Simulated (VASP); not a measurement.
# Cu2O (Cuprite) with PBE: from relaxation to properties, part 5 of 7

How well does PBE reproduce what experiment finds for Cu2O (Cuprite)? The cell is relaxed first, and properties follow on it. The start is a cell from a database of measured crystal structures.

VASP 6.6.1, plane waves and PAW; the level of theory is named at each step.

So far, least gap on mesh and path (eV): step 5 (band structure (PBE)) 0.466. The relaxed cell has a = 4.308 Å (conventional setting).

### Step 8. Optical spectrum (PBE)

Level of this step: PBE; plane waves and PAW (Cu, O) (VASP).

LOPTICS sums transitions from filled to empty bands. The mesh is finer than in the run before. NBANDS is raised for it.

The input, INCAR:

```
SYSTEM = Cu2O
PREC = Accurate
ENCUT = 520
EDIFF = 1E-06
NELM = 100
ISMEAR = 0
SIGMA = 0.05
LREAL = .FALSE.
ALGO = Normal
GGA = PE
NBANDS = 76
LASPH = .TRUE.
LORBIT = 11
LWAVE = .FALSE.
LCHARG = .FALSE.
KPAR = 4
LOPTICS = .TRUE.
NEDOS = 1500
CSHIFT = 0.1
```

The input, POSCAR:

```
Cu2O
1.0
    4.3078385414      0.0000000000      0.0000000000
    0.0000000000      4.3078385414      0.0000000000
    0.0000000000      0.0000000000      4.3078385414
Cu O
4 2
Direct
    0.2500000000      0.2500000000      0.2500000000
    0.2500000000      0.7500000000      0.7500000000
    0.7500000000      0.7500000000      0.2500000000
    0.7500000000      0.2500000000      0.7500000000
    0.0000000000      0.0000000000      0.0000000000
    0.5000000000      0.5000000000      0.5000000000
```

The input, KPOINTS:

```
Automatic mesh
0
Gamma
8 8 8
0 0 0
```

The projector-augmented-wave data sets are Cu and O (PBE family, release 64).

Run with:

```console
$ mpirun -np 4 vasp_std
```

What it wrote:

```text
[... set-up lines as in an earlier step ...]
 entering main loop
       N       E                     dE             d eps       ncg     rms          rms(c)
DAV:   1     0.561686645597E+03    0.56169E+03   -0.18503E+04  6604   0.115E+03
DAV:   2     0.842016903356E+02   -0.47748E+03   -0.40796E+03  5320   0.283E+02
DAV:   3    -0.272317431983E+02   -0.11143E+03   -0.98238E+02  5604   0.119E+02
DAV:   4    -0.332540353288E+02   -0.60223E+01   -0.59406E+01  6288   0.342E+01
DAV:   5    -0.333401869556E+02   -0.86152E-01   -0.86111E-01  6344   0.452E+00    0.184E+01
DAV:   6    -0.308917983997E+02    0.24484E+01   -0.14458E+01  7624   0.645E+01    0.130E+01
DAV:   7    -0.273247644700E+02    0.35670E+01   -0.54432E+00  7388   0.429E+01    0.248E+00
DAV:   8    -0.273105636527E+02    0.14201E-01   -0.31921E-01  6328   0.220E+00    0.151E+00
DAV:   9    -0.272887295245E+02    0.21834E-01   -0.20052E-02  8068   0.111E+00    0.116E-01
DAV:  10    -0.272890299626E+02   -0.30044E-03   -0.22215E-03  6244   0.212E-01    0.526E-02
DAV:  11    -0.272891147693E+02   -0.84807E-04   -0.13849E-04  7056   0.977E-02    0.247E-02
DAV:  12    -0.272891087969E+02    0.59723E-05   -0.23128E-05  7552   0.543E-02    0.777E-03
DAV:  13    -0.272891083744E+02    0.42255E-06   -0.35845E-06  6940   0.252E-02
   1 F= -.27289108E+02 E0= -.27289108E+02  d E =-.463987E-12
 optical routines
 imaginary and real dielectric function
 recalculating local potential from charge density
 direction            1
 direction            2
 direction            3
```

The job ended after 23 s (4 MPI ranks of Intel Xeon 6975P-C (Granite Rapids), shared host; peak memory 1.7 GiB; 72 s of CPU time).

From OUTCAR (step 8):

```text
   k-points           NKPTS =     35   k-points in BZ     NKDIM =     35   number of bands    NBANDS=     76

   NELECT =      56.0000    total number of electrons

 E-fermi :   4.6251

 k-point     1 :       0.0000    0.0000    0.0000
  band No.  band energies     occupation
    ...
     24       2.9064      2.00000
     25       2.9064      2.00000
     26       4.4032      2.00000
     27       4.4032      2.00000
     28       4.4032      2.00000
     29       4.8694      0.00000
     30       5.7691      0.00000
     31       5.7691      0.00000
     32      12.1521      0.00000
     33      12.1521      0.00000
    ...

  Total       -0.1079826     -0.1079826     -0.1079826     -0.0000000      0.0000000      0.0000000
  in kB       -2.1641438     -2.1641438     -2.1641438     -0.0000000      0.0000000      0.0000000
  external PRESSURE =      -2.1641438 kB  Pullay stress =       0.0000000 kB

 POSITION                                       TOTAL-FORCE (eV/Angst)
 -----------------------------------------------------------------------------------
      1.07696      1.07696      1.07696         0.000000      0.000000      0.000000
      1.07696      3.23088      3.23088         0.000000     -0.000000      0.000000
      3.23088      3.23088      1.07696        -0.000000     -0.000000     -0.000000
      3.23088      1.07696      3.23088         0.000000     -0.000000     -0.000000
      0.00000      0.00000      0.00000        -0.000000      0.000000      0.000000
      2.15392      2.15392      2.15392        -0.000000      0.000000      0.000000
 -----------------------------------------------------------------------------------
    total drift:                               -0.000000      0.000000      0.000000

  FREE ENERGIE OF THE ION-ELECTRON SYSTEM (eV)
  ---------------------------------------------------
  free  energy   TOTEN  =       -27.2891083744 eV

  energy  without entropy=      -27.2891083744  energy(sigma->0) =      -27.28910837

 plasma frequency squared (from intraband transitions) (eV^2)
  --------------------------------------------------------------------------------------
       0.000       0.000       0.000
       0.000       0.000      -0.000
       0.000      -0.000       0.000

[... 9 parts as in an earlier step ...]

[... 7 further parts left out ...]
```

With so small a gap the low-energy part of the spectrum hangs on the few k-points near the gap and is not converged. These are independent-particle spectra without excitons or local fields, and fine structure depends on the mesh and on CSHIFT.

Numbers from this step:

| Property | Result |
| --- | --- |
| SCF cycles | 13 |
| bands | 76 |
| irreducible k-points | 35 |
| Fermi energy | 4.625 eV |
| pressure | -0.2164 GPa |

The imaginary dielectric function, xx has structure finer than the step of the table below, so its rows give means over 1 eV, whole bins alone (the curve runs from 0 to 25.0 eV). Peaks (eV: height): 3.1: 13.6, 3.7: 12.6.

Imaginary dielectric function, xx against photon energy; means over each step:

```
photon energy (eV)  imaginary dielectric function, xx
                 1                              0.735
                 2                               3.77
                 3                               10.8
                 4                              10.00
                 5                               4.91
                 6                               3.19
                 7                               3.04
                 8                               2.92
                 9                               2.21
                10                               2.03
                11                               1.83
                12                               1.48
                13                               1.31
                14                               1.09
                15                               1.09
                16                              0.976
                17                               1.01
                18                              0.982
                19                              0.829
                20                              0.664
                21                              0.604
                22                              0.540
                23                              0.540
                24                              0.503
```

Real dielectric function, xx against photon energy:

photon energy (eV), real dielectric function, xx and a bar from the least value:
```
        0        9.0 ########################
        1       10.2 ###########################
        2       11.3 ##############################
        3        8.5 #######################
        4       -0.4 #
        5       -0.2 #
        6        0.5 ###
        7        1.4 #####
        8       -0.7 
        9        0.2 ##
       10        0.6 ###
       11        0.3 ##
       12        0.3 ###
       13        0.2 ##
       14        0.5 ###
       15        0.4 ###
       16        0.5 ###
       17        0.7 ###
       18        0.4 ###
       19        0.3 ##
       20        0.5 ###
       21        0.4 ###
       22        0.6 ###
       23        0.6 ###
       24        0.6 ###
```

The mean of ε2 over directions passes 5 % of its top at 1.18 eV, against a least direct gap of 0.47 eV on this mesh, so the first direct transitions are weak, forbidden or few.

### Step 9. Electric field gradients (PBE)

Field gradients probe how far the charge around each nucleus departs from cubic symmetry; LASPH keeps the non-spherical terms inside the spheres.

The input, INCAR:

```
SYSTEM = Cu2O
PREC = Accurate
ENCUT = 520
EDIFF = 1E-07
NELM = 100
ISMEAR = 0
SIGMA = 0.05
LREAL = .FALSE.
ALGO = Normal
GGA = PE
NBANDS = 34
LASPH = .TRUE.
LORBIT = 11
LWAVE = .FALSE.
LCHARG = .FALSE.
KPAR = 4
LEFG = .TRUE.
```

POSCAR is that of step 8.

The input, KPOINTS:

```
Automatic mesh
0
Gamma
5 5 5
0 0 0
```

Run with:

```console
$ mpirun -np 4 vasp_std
```

What it wrote:

```text
[... set-up lines as in an earlier step ...]
 entering main loop
       N       E                     dE             d eps       ncg     rms          rms(c)
[... 14 cycles as in an earlier step ...]
DAV:  15    -0.272866902269E+02    0.45919E-07   -0.16486E-06   958   0.199E-02    0.155E-03
DAV:  16    -0.272866902006E+02    0.26350E-07   -0.19691E-07   452   0.527E-03
ion   1
     0.0000000   -11.6314531   -11.6314531     0.0000000   -11.6314531     0.0000000
     0.0000464   -11.6314529   -11.6314529     0.0000000   -11.6314529     0.0000000
     0.0000639   -11.6314528   -11.6314528     0.0000000   -11.6314528     0.0000000
     0.0000880   -11.6314525   -11.6314525     0.0000000   -11.6314525     0.0000000
     0.0001211   -11.6314521   -11.6314521     0.0000000   -11.6314521     0.0000000

     0.0000000    27.8291899    27.8291899     0.0000000    27.8291899     0.0000000
     0.0000464    27.8262775    27.8262775     0.0000000    27.8262775     0.0000000
     0.0000639    27.8245104    27.8245104     0.0000000    27.8245104     0.0000000
     0.0000880    27.8215651    27.8215651     0.0000000    27.8215651     0.0000000
     0.0001211    27.8166804    27.8166804     0.0000000    27.8166804     0.0000000

ion   2
     0.0000000    11.6314531   -11.6314531    -0.0000000    11.6314531    -0.0000000
     0.0000464    11.6314529   -11.6314529    -0.0000000    11.6314529    -0.0000000
     0.0000639    11.6314528   -11.6314528    -0.0000000    11.6314528    -0.0000000
     0.0000880    11.6314525   -11.6314525    -0.0000000    11.6314525    -0.0000000
     0.0001211    11.6314521   -11.6314521    -0.0000000    11.6314521    -0.0000000

     0.0000000   -27.8291899    27.8291899    -0.0000000   -27.8291899    -0.0000000
     0.0000464   -27.8262775    27.8262775    -0.0000000   -27.8262775    -0.0000000
     0.0000639   -27.8245104    27.8245104    -0.0000000   -27.8245104    -0.0000000
     0.0000880   -27.8215651    27.8215651    -0.0000000   -27.8215651    -0.0000000
     0.0001211   -27.8166804    27.8166804    -0.0000000   -27.8166804    -0.0000000

ion   3
     0.0000000   -11.6314531    11.6314531     0.0000000    11.6314531     0.0000000
     0.0000464   -11.6314529    11.6314529     0.0000000    11.6314529     0.0000000
     0.0000639   -11.6314528    11.6314528     0.0000000    11.6314528     0.0000000
     0.0000880   -11.6314525    11.6314525     0.0000000    11.6314525     0.0000000
     0.0001211   -11.6314521    11.6314521     0.0000000    11.6314521     0.0000000

     0.0000000    27.8291899   -27.8291899     0.0000000   -27.8291899     0.0000000
     0.0000464    27.8262775   -27.8262775     0.0000000   -27.8262775     0.0000000
     0.0000639    27.8245104   -27.8245104     0.0000000   -27.8245104     0.0000000
     0.0000880    27.8215651   -27.8215651     0.0000000   -27.8215651     0.0000000
     0.0001211    27.8166804   -27.8166804     0.0000000   -27.8166804     0.0000000

ion   4
     0.0000000    11.6314531    11.6314531    -0.0000000   -11.6314531    -0.0000000
     0.0000464    11.6314529    11.6314529    -0.0000000   -11.6314529    -0.0000000
     0.0000639    11.6314528    11.6314528    -0.0000000   -11.6314528    -0.0000000
     0.0000880    11.6314525    11.6314525    -0.0000000   -11.6314525    -0.0000000
     0.0001211    11.6314521    11.6314521    -0.0000000   -11.6314521    -0.0000000

     0.0000000   -27.8291899   -27.8291899    -0.0000000    27.8291899    -0.0000000
     0.0000464   -27.8262775   -27.8262775    -0.0000000    27.8262775    -0.0000000
     0.0000639   -27.8245104   -27.8245104    -0.0000000    27.8245104    -0.0000000
     0.0000880   -27.8215651   -27.8215651    -0.0000000    27.8215651    -0.0000000
     0.0001211   -27.8166804   -27.8166804    -0.0000000    27.8166804    -0.0000000

ion   5
     0.0000000     0.0000000    -0.0000000    -0.0000000     0.0000000     0.0000000
     0.0000293     0.0000000    -0.0000000    -0.0000000     0.0000000     0.0000000
     0.0000403     0.0000000    -0.0000000    -0.0000000     0.0000000     0.0000000
     0.0000555     0.0000000    -0.0000000    -0.0000000     0.0000000     0.0000000
     0.0000765     0.0000000    -0.0000000    -0.0000000     0.0000000     0.0000000

     0.0000000     0.0000000    -0.0000000    -0.0000000     0.0000000     0.0000000
     0.0000293     0.0000000    -0.0000000    -0.0000000     0.0000000     0.0000000
     0.0000403     0.0000000    -0.0000000    -0.0000000     0.0000000     0.0000000
     0.0000555     0.0000000    -0.0000000    -0.0000000     0.0000000     0.0000000
     0.0000765     0.0000000    -0.0000000    -0.0000000     0.0000000     0.0000000

ion   6
     0.0000000    -0.0000000     0.0000000    -0.0000000     0.0000000     0.0000000
     0.0000293    -0.0000000     0.0000000    -0.0000000     0.0000000     0.0000000
     0.0000403    -0.0000000     0.0000000    -0.0000000     0.0000000     0.0000000
     0.0000555    -0.0000000     0.0000000    -0.0000000     0.0000000     0.0000000
     0.0000765    -0.0000000     0.0000000    -0.0000000     0.0000000     0.0000000

     0.0000000    -0.0000000     0.0000000    -0.0000000     0.0000000     0.0000000
     0.0000293    -0.0000000     0.0000000    -0.0000000     0.0000000     0.0000000
     0.0000403    -0.0000000     0.0000000    -0.0000000     0.0000000     0.0000000
     0.0000555    -0.0000000     0.0000000    -0.0000000     0.0000000     0.0000000
     0.0000765    -0.0000000     0.0000000    -0.0000000     0.0000000     0.0000000

   1 F= -.27286690E+02 E0= -.27286690E+02  d E =-.928508E-12
```

Elapsed: 6.8 s, on 4 MPI ranks; peak memory 0.71 GiB.

From OUTCAR (step 9):

```text
   NELECT =      56.0000    total number of electrons

 E-fermi :   4.6308

 k-point     1 :       0.0000    0.0000    0.0000
  band No.  band energies     occupation
    ...
     24       2.9073      2.00000
     25       2.9073      2.00000
     26       4.4048      2.00000
     27       4.4048      2.00000
     28       4.4048      2.00000
     29       4.8710      0.00000
     30       5.7692      0.00000
     31       5.7692      0.00000
     32      12.1531      0.00000
     33      12.1531      0.00000
    ...

  Total        0.0129554      0.0129554      0.0129554      0.0000000      0.0000000     -0.0000000
  in kB        0.2596465      0.2596465      0.2596465      0.0000000      0.0000000     -0.0000000
  external PRESSURE =       0.2596465 kB  Pullay stress =       0.0000000 kB

 POSITION                                       TOTAL-FORCE (eV/Angst)
 -----------------------------------------------------------------------------------
      1.07696      1.07696      1.07696         0.000000      0.000000     -0.000000
      1.07696      3.23088      3.23088        -0.000000     -0.000000      0.000000
      3.23088      3.23088      1.07696        -0.000000      0.000000     -0.000000
      3.23088      1.07696      3.23088         0.000000      0.000000     -0.000000
      0.00000      0.00000      0.00000         0.000000     -0.000000      0.000000
      2.15392      2.15392      2.15392         0.000000     -0.000000      0.000000
 -----------------------------------------------------------------------------------
    total drift:                               -0.000000      0.000000      0.000000

  FREE ENERGIE OF THE ION-ELECTRON SYSTEM (eV)
  ---------------------------------------------------
  free  energy   TOTEN  =       -27.2866902006 eV

  energy  without entropy=      -27.2866902006  energy(sigma->0) =      -27.28669020

 Electric field gradients after diagonalization (V/A^2)
 (convention: |V_zz| > |V_xx| > |V_yy|)
----------------------------------------------------------------------
 ion       V_xx      V_yy      V_zz     asymmetry (V_yy - V_xx)/ V_zz
----------------------------------------------------------------------
   1      29.212    29.212   -58.424       0.000
   2      29.212    29.212   -58.424       0.000
   3      29.212    29.212   -58.424       0.000
   4      29.212    29.212   -58.424       0.000
   5       0.000    -0.000     0.000      -0.605
   6       0.000     0.000     0.000      -0.134
----------------------------------------------------------------------

[... 10 parts as in an earlier step ...]

[... 7 further parts left out ...]
```

Numbers from this step:

```
SCF cycles           : 16
bands                : 34
irreducible k-points : 10
Fermi energy         : 4.631 eV
pressure             : 0.02596 GPa
```

Electric field gradients, by row:

| atom | Vxx (V/Å²) | Vyy (V/Å²) | Vzz (V/Å²) | asymmetry |
| --- | --- | --- | --- | --- |
| Cu1 | 29.21 | 29.21 | -58.42 | 0 |
| Cu2 | 29.21 | 29.21 | -58.42 | 0 |
| Cu3 | 29.21 | 29.21 | -58.42 | 0 |
| Cu4 | 29.21 | 29.21 | -58.42 | 0 |
| O5 | 0 | 0 | 0 | - |
| O6 | 0 | 0 | 0 | - |

The largest gradient, -58.42 V/Å², sits on Cu1 and like sites; times the quadrupole moment of a nucleus that has one, it gives the coupling that NMR and NQR see.

### Step 10. Core-level energies (PBE)

Core levels shift with the potential at each site, so they tell like atoms on unlike sites apart.

Changes to INCAR since step 9:

```diff
@@ -3,3 +3,3 @@
 ENCUT = 520
-EDIFF = 1E-07
+EDIFF = 1E-06
 NELM = 100
@@ -16,2 +16,2 @@
 KPAR = 4
-LEFG = .TRUE.
+ICORELEVEL = 1
```

POSCAR is that of step 9.

KPOINTS is that of step 9.

Run with:

```console
$ mpirun -np 4 vasp_std
```

What it wrote:

```text
[... set-up lines as in an earlier step ...]
 entering main loop
       N       E                     dE             d eps       ncg     rms          rms(c)
[... 15 cycles as in an earlier step ...]
   1 F= -.27286690E+02 E0= -.27286690E+02  d E =-.931953E-12
```

Wall time 6.4 s (4 MPI ranks); peak memory 0.71 GiB; 18 s of CPU time.

From OUTCAR (step 10):

```text
   NELECT =      56.0000    total number of electrons

 the core state eigenenergies are
   1-  1s  -8843.4598  2s  -1055.7226  2p   -910.1841  3s   -107.5994  3p    -64.9852

   2-  1s  -8843.4598  2s  -1055.7226  2p   -910.1841  3s   -107.5994  3p    -64.9852

   3-  1s  -8843.4598  2s  -1055.7226  2p   -910.1841  3s   -107.5994  3p    -64.9852

   4-  1s  -8843.4598  2s  -1055.7226  2p   -910.1841  3s   -107.5994  3p    -64.9852

   5-  1s   -502.7656
   6-  1s   -502.7656

 E-fermi :   4.6309

[... 20 parts as in an earlier step ...]

[... 1 further part left out ...]
```

These are scalar-relativistic Kohn-Sham levels of the ground state, with no core hole, so they are not binding energies.

This step gave:

| Item | Value |
| --- | --- |
| SCF cycles | 15 |
| pressure | -0.04007 GPa |

Kohn-Sham core levels. Core levels, by row:

```csv
atom,shell,level below the valence-band top (eV)
Cu1,1s,8848
Cu1,2s,1060
Cu1,2p,914.6
Cu1,3s,112
Cu1,3p,69.39
Cu2,1s,8848
Cu2,2s,1060
Cu2,2p,914.6
Cu2,3s,112
Cu2,3p,69.39
Cu3,1s,8848
Cu3,2s,1060
Cu3,2p,914.6
Cu3,3s,112
Cu3,3p,69.39
Cu4,1s,8848
Cu4,2s,1060
Cu4,2p,914.6
Cu4,3s,112
Cu4,3p,69.39
O5,1s,507.2
O6,1s,507.2
```

Atoms of one element give levels within 0.1 eV of each other.

(Part 5 of 7 ends here.)

[Lines on the potential files, build, host, timing and source positions are cut from VASP's logs without a mark.]

[Logs are printed without paths, hosts, clocks, repeated set-up lines and the standing remarks that a program may print on its own settings, such as how far it seeks lower states.]

[Hosts, paths, dates, database ids (printed as entryN), source tags and the programs' standing remarks are cut or masked in the printed files.]

[A measured line is paired with the nearest computed mode of its activity, which favours agreement.]

[In band tables of VASP the shares of atoms and orbitals are scaled to a sum of 1 inside the atoms' spheres.]
